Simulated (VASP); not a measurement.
# MgTl (Pm-3m) in VASP: notebook

The runs below take MgTl through single point, relaxation of cell and atoms, with r2SCAN.

All numbers are computed with VASP 6.6.1; they aren't measurements. Logs are shortened: lines on timing, memory, paths and dates and some standing lists are left out, and cuts for length are marked.

## 1. The cell of the first run

Symmetry: Pm-3m, No. 221, cubic system. The conventional cell has a = 3.671 Å, b = 3.671 Å, c = 3.671 Å, α = 90.00°, β = 90.00°, γ = 90.00°. Mg (site symmetry m-3m) has 8 Tl at 3.18 Å and 6 Mg at 3.67 Å within 4.2 Å. Tl (site symmetry m-3m) has 8 Mg at 3.18 Å and 6 Tl at 3.67 Å within 4.2 Å.

## 2. Single point, r2SCAN (24.74 Å³/atom)

Contents of POSCAR:

```
MgTl
1.0
    3.6714539062      0.0000000000      0.0000000000
    0.0000000000      3.6714539062      0.0000000000
    0.0000000000      0.0000000000      3.6714539062
Mg Tl
1 1
Direct
    0.0000000000      0.0000000000      0.0000000000
    0.5000000000      0.5000000000      0.5000000000
```

Contents of INCAR.step1:

```
SYSTEM = MgTl
PREC = Accurate
ENCUT = 520
ISMEAR = 0
SIGMA = 0.1
LREAL = .False.
LASPH = .True.
NELM = 80
NBANDS = 14
GGA = PE
ALGO = Normal
EDIFF = 1E-4
LWAVE = .True.
LCHARG = .False.
```

Contents of INCAR.step2:

```
SYSTEM = MgTl
PREC = Accurate
ENCUT = 520
EDIFF = 1E-6
ISMEAR = 0
SIGMA = 0.1
LREAL = .False.
LASPH = .True.
NELM = 80
ALGO = Normal
ISIF = 2
LWAVE = .False.
LCHARG = .False.
METAGGA = R2SCAN
LMIXTAU = .True.
NBANDS = 14
ISTART = 1
```

Contents of KPOINTS:

```
Automatic mesh
0
Gamma
  12 12 12
  0 0 0
```

Potentials or basis: VASP PAW PBE potentials, release 64 (Mg, Tl_d).

Run with:

```bash
$ cat potpaw_PBE.64/Mg/POTCAR potpaw_PBE.64/Tl_d/POTCAR > POTCAR
$ cp INCAR.step1 INCAR
$ mpirun -np 1 vasp_std > vasp.out
$ cp INCAR.step2 INCAR
$ mpirun -np 1 vasp_std > vasp.out
```

OUTCAR:

```text
SYSTEM = MgTl
   PREC = Accurate
   ENCUT = 520
   EDIFF = 1E-6
   ISMEAR = 0
   LREAL = .False.
   LASPH = .True.
   NELM = 80
   ISIF = 2
   METAGGA = R2SCAN
   ISTART = 1

 ion  position               nearest neighbor table
   1  0.000  0.000  0.000-   2 3.18   2 3.18   2 3.18   2 3.18   2 3.18   2 3.18   2 3.18   2 3.18

   2  0.500  0.500  0.500-   1 3.18   1 3.18   1 3.18   1 3.18   1 3.18   1 3.18   1 3.18   1 3.18

  LATTYP: Found a simple cubic cell.
 ALAT       =     3.6714539062

  Lattice vectors:

 A1 = (   3.6714539062,   0.0000000000,   0.0000000000)
 A2 = (   0.0000000000,   3.6714539062,   0.0000000000)
 A3 = (   0.0000000000,   0.0000000000,   3.6714539062)

Analysis of symmetry for initial positions (statically):
=====================================================================
 Subroutine PRICEL returns:
 Original cell was already a primitive cell.

 Routine SETGRP: Setting up the symmetry group for a
 simple cubic supercell.

 Subroutine GETGRP returns: Found 48 space group operations
 (whereof 48 operations were pure point group operations)
 out of a pool of 48 trial point group operations.

The static configuration has the point symmetry O_h .

Analysis of symmetry for dynamics (positions and initial velocities):
=====================================================================
 Subroutine PRICEL returns:
 Original cell was already a primitive cell.

 Routine SETGRP: Setting up the symmetry group for a
 simple cubic supercell.

 Subroutine GETGRP returns: Found 48 space group operations
 (whereof 48 operations were pure point group operations)
 out of a pool of 48 trial point group operations.

The dynamic configuration has the point symmetry O_h .

 Subroutine INISYM returns: Found 48 space group operations
 (whereof 48 operations are pure point group operations),
 and found     1 'primitive' translations

----------------------------------------------------------------------------------------

                                     Primitive cell

  volume of cell :      49.4896

  direct lattice vectors                    reciprocal lattice vectors
     3.671453906  0.000000000  0.000000000     0.272371661  0.000000000  0.000000000
     0.000000000  3.671453906  0.000000000     0.000000000  0.272371661  0.000000000
     0.000000000  0.000000000  3.671453906     0.000000000  0.000000000  0.272371661

  length of vectors
     3.671453906  3.671453906  3.671453906     0.272371661  0.272371661  0.272371661

  position of ions in fractional coordinates (direct lattice)
     0.000000000  0.000000000  0.000000000
     0.500000000  0.500000000  0.500000000

  ion indices of the primitive-cell ions
   primitive index   ion index
                 1           1
                 2           2

----------------------------------------------------------------------------------------

 KPOINTS: Automatic mesh

Automatic generation of k-mesh.
 Grid dimensions read from file:
 generate k-points for:   12   12   12

 Generating k-lattice:

  Cartesian coordinates                     Fractional coordinates (reciprocal lattice)
     0.022697638  0.000000000  0.000000000     0.083333333  0.000000000  0.000000000
     0.000000000  0.022697638  0.000000000     0.000000000  0.083333333  0.000000000
     0.000000000  0.000000000  0.022697638     0.000000000  0.000000000  0.083333333

  Length of vectors
     0.022697638  0.022697638  0.022697638

  Shift w.r.t. Gamma in fractional coordinates (k-lattice)
     0.000000000  0.000000000  0.000000000

 Subroutine IBZKPT returns following result:
 ===========================================

 Found     84 irreducible k-points:

 Following reciprocal coordinates:
            Coordinates               Weight
  0.000000  0.000000  0.000000      1.000000
  0.083333  0.000000  0.000000      6.000000
  0.166667  0.000000  0.000000      6.000000
  0.250000  0.000000  0.000000      6.000000
  0.333333  0.000000  0.000000      6.000000
  0.416667  0.000000  0.000000      6.000000
[... 16 lines left out ...]
  0.333333  0.333333  0.000000     12.000000
  0.416667  0.333333  0.000000     24.000000
 [... further k-points ...]
   k-points           NKPTS =     84   k-points in BZ     NKDIM =     84   number of bands    NBANDS=     14
   number of dos      NEDOS =    301   number of ions     NIONS =      2
   total plane-waves  NPLWV =  21952
   dimension x,y,z NGX =    28 NGY =   28 NGZ =   28
   dimension x,y,z NGXF=    56 NGYF=   56 NGZF=   56
   ions per type =               1   1
   NGX,Y,Z   is equivalent  to a cutoff of  12.68, 12.68, 12.68 a.u.
   NGXF,Y,Z  is equivalent  to a cutoff of  25.36, 25.36, 25.36 a.u.
 SYSTEM =  MgTl
   PREC   = accura    normal or accurate (medium, high low for compatibility)
   ISTART =      1    job   : 0-new  1-cont  2-samecut
   ICHARG =      0    charge: 1-file 2-atom 10-const
   ISPIN  =      1    spin polarized calculation?
   LNONCOLLINEAR =      F non collinear calculations
   LSORBIT =      F    spin-orbit coupling
   LASPH  =      T    aspherical Exc in radial PAW
   ENCUT  =  520.0 eV  38.22 Ry    6.18 a.u.   6.83  6.83  6.83*2*pi/ulx,y,z
   NELM   =     80;   NELMIN=  2; NELMDL=  0     # of ELM steps
   EDIFF  = 0.1E-05   stopping-criterion for ELM
   LREAL  =      F    real-space projection
   EDIFFG = 0.1E-04   stopping-criterion for IOM
   NSW    =      0    number of steps for IOM
   IBRION =     -1    ionic relax: 0-MD 1-quasi-New 2-CG
   NFREE  =      0    steps in history (QN), initial steepest desc. (CG)
   ISIF   =      2    stress and relaxation
   ISYM   =      2    0-nonsym 1-usesym 2-fastsym
   POTIM  = 0.5000    time-step for ionic-motion
   TEBEG  =    0.0;   TEEND  =   0.0 temperature during run
   PSTRESS=    0.0 pullay stress
   NELECT =      15.0000    total number of electrons
   NUPDOWN=      -1.0000    fix difference up-down
   EMIN   =  10.00;   EMAX   =-10.00  energy-range for DOS
   EFERMI =   0.00;   METHOD = LEGACY
   ISMEAR =     0;   SIGMA  =   0.10  broadening in eV -4-tet -1-fermi 0-gaus
   EFERMI_NEDOS =   21; number of points for ismear=-14 and -15
   IALGO  =     38    algorithm
   IMIX   =      4    mixing-type and parameters
     AMIX     =   0.40;   BMIX     =  1.00
     AMIX_MAG =   1.60;   BMIX_MAG =  1.00
  volume/ion in A,a.u.               =      24.74       166.99
  Fermi-wavevector in a.u.,A,eV,Ry     =   1.099682  2.078098 16.453536  1.209301
  Thomas-Fermi vector in A             =   2.236081
   LORBIT       =      0    0 simple, 1 ext, 2 COOP (PROOUT), +10 PAW based schemes
   METAGGA = R2SCAN    functional components
   LHFCALC =     F    Hartree Fock is set to
   AEXX    =    0.0000 exact exchange contribution
   IVDW    =     0    specifies the selected vdW correction
   LEPSILON=     F    determine dielectric tensor
   LRPA    =     F    only Hartree local field effects (RPA)
 non-spin polarized calculation
 Gauss-broadening in eV      SIGMA  =   0.10
  energy-cutoff  :      520.00
  volume of cell :       49.49
 maximum number of plane-waves:      1357
 NGX is ok and might be reduce to    28
   NGX = 13   NGY = 13   NGZ = 13

 number of electron      14.9999998 magnetization

 Free energy of the ion-electron system (eV)
  ---------------------------------------------------
  ext. energy  EPLUGINS =         0.00000000
  ---------------------------------------------------
  free energy    TOTEN  =       -57.38403072 eV

  energy without entropy =      -57.38080831  energy(sigma->0) =      -57.38241951

 E-fermi :   5.2902     XC(G=0): -10.3699

 val. band max:        5.2533304861   @ k =   0.5000   0.4167   0.4167
 cond. band min:       5.2935946286   @ k =   0.3333   0.2500   0.2500
 fundamental gap:      0.0402641425
 Fermi energy:         5.2902325109

 k-point     1 :       0.0000    0.0000    0.0000
  band No.  band energies     occupation
      1      -6.9472      2.00000
      2      -6.9472      2.00000
      3      -6.6061      2.00000
      4      -6.6061      2.00000
      5      -6.6061      2.00000
      6      -4.6645      2.00000
      7       7.8191      0.00000
      8       7.8191      0.00000
      9       7.8191      0.00000
     10       9.0185      0.00000
     11      10.7658      0.00000
     12      10.7658      0.00000
     13      19.5435      0.00000
     14      19.5435      0.00000

 k-point     2 :       0.0833    0.0000    0.0000
  band No.  band energies     occupation
      1      -6.9448      2.00000
      2      -6.9280      2.00000
      3      -6.6149      2.00000
      4      -6.6149      2.00000
      5      -6.6052      2.00000
      6      -4.5806      2.00000
      7       6.6316      0.00000
      8       7.9146      0.00000
      9       7.9146      0.00000
     10       9.5174      0.00000
     11      10.8067      0.00000
     12      11.6500      0.00000
     13      18.4037      0.00000
     14      18.4037      0.00000

 k-point     3 :       0.1667    0.0000    0.0000
  band No.  band energies     occupation
      1      -6.9384      2.00000
      2      -6.8775      2.00000
      3      -6.6389      2.00000
      4      -6.6389      2.00000
      5      -6.6026      2.00000
      6      -4.3278      2.00000
      7       4.9528      2.00000
      8       8.1948      0.00000
      9       8.1948      0.00000
     10       9.8635      0.00000
     11      10.9269      0.00000
     12      13.5698      0.00000
     13      16.8821      0.00000
     14      16.8821      0.00000
[... 324 lines left out ...]
 k-point    23 :       0.3333    0.3333    0.0000
  band No.  band energies     occupation
      1      -6.8622      2.00000
      2      -6.8261      2.00000
      3      -6.6919      2.00000
      4      -6.6892      2.00000
      5      -6.5678      2.00000
      6      -2.0978      2.00000
      7       3.1504      2.00000
      8       3.4051      2.00000
      9       8.1030      0.00000
     10      10.6760      0.00000
     11      12.5465      0.00000
     12      14.4745      0.00000
     13      15.1829      0.00000
     14      16.3238      0.00000

 k-point    24 :       0.4167    0.3333    0.0000
  band No.  band energies     occupation
      1      -6.8973      2.00000
      2      -6.8157      2.00000
      3      -6.7133      2.00000
      4      -6.6874      2.00000
      5      -6.5152      2.00000
      6      -1.5273      2.00000
      7       2.1565      2.00000
      8       3.8763      2.00000
      9       7.0845      0.00000
     10      11.3249      0.00000
     11      13.1108      0.00000
     12      13.9100      0.00000
     13      14.5822      0.00000
     14      16.4734      0.00000

 [... further k-points ...]

------------------------ aborting loop because EDIFF is reached ----------------------------------------

  FORCE on cell =-STRESS in cart. coord.  units (eV):
  Direction    XX          YY          ZZ          XY          YZ          ZX
  --------------------------------------------------------------------------------------
  -------------------------------------------------------------------------------------
  Total       -0.3838187     -0.3838187     -0.3838187      0.0000000      0.0000000      0.0000000
  in kB      -12.4257474    -12.4257474    -12.4257474      0.0000000      0.0000000      0.0000000
  external PRESSURE =     -12.4257474 kB  Pullay stress =       0.0000000 kB

 VOLUME and BASIS-vectors are now :
 -----------------------------------------------------------------------------
  energy-cutoff  :      520.00
  volume of cell :       49.49
      direct lattice vectors                 reciprocal lattice vectors
     3.671453906  0.000000000  0.000000000     0.272371661  0.000000000  0.000000000
     0.000000000  3.671453906  0.000000000     0.000000000  0.272371661  0.000000000
     0.000000000  0.000000000  3.671453906     0.000000000  0.000000000  0.272371661

 POSITION                                       TOTAL-FORCE (eV/Angst)
 -----------------------------------------------------------------------------------
      0.00000      0.00000      0.00000         0.000000      0.000000      0.000000
      1.83573      1.83573      1.83573         0.000000      0.000000      0.000000
 -----------------------------------------------------------------------------------
    total drift:                                0.000000      0.000000      0.000000

  FREE ENERGIE OF THE ION-ELECTRON SYSTEM (eV)
  ---------------------------------------------------
  free  energy   TOTEN  =       -57.3840307153 eV

  energy  without entropy=      -57.3808083076  energy(sigma->0) =      -57.38241951
```

It took 80 s on 1 thread of Intel Xeon Platinum 8559C (Emerald Rapids), shared host; peak memory 0.2 GiB.

Results:

| Item | Value |
| --- | --- |
| Free energy | -57.3840 eV |
| Pressure | -1.2 GPa |
| Band gap on the k mesh | zero (an odd number of electrons rules out a gap without spin polarisation) |

Caveat: the PAW data sets were made with another functional, which shifts forces and pressure a little; spin-orbit coupling is left out, which moves the levels of the heavy elements.

(Continued in part 2 of 2.)

The gap in the log of VASP goes by the Fermi energy; the results here count the filled bands.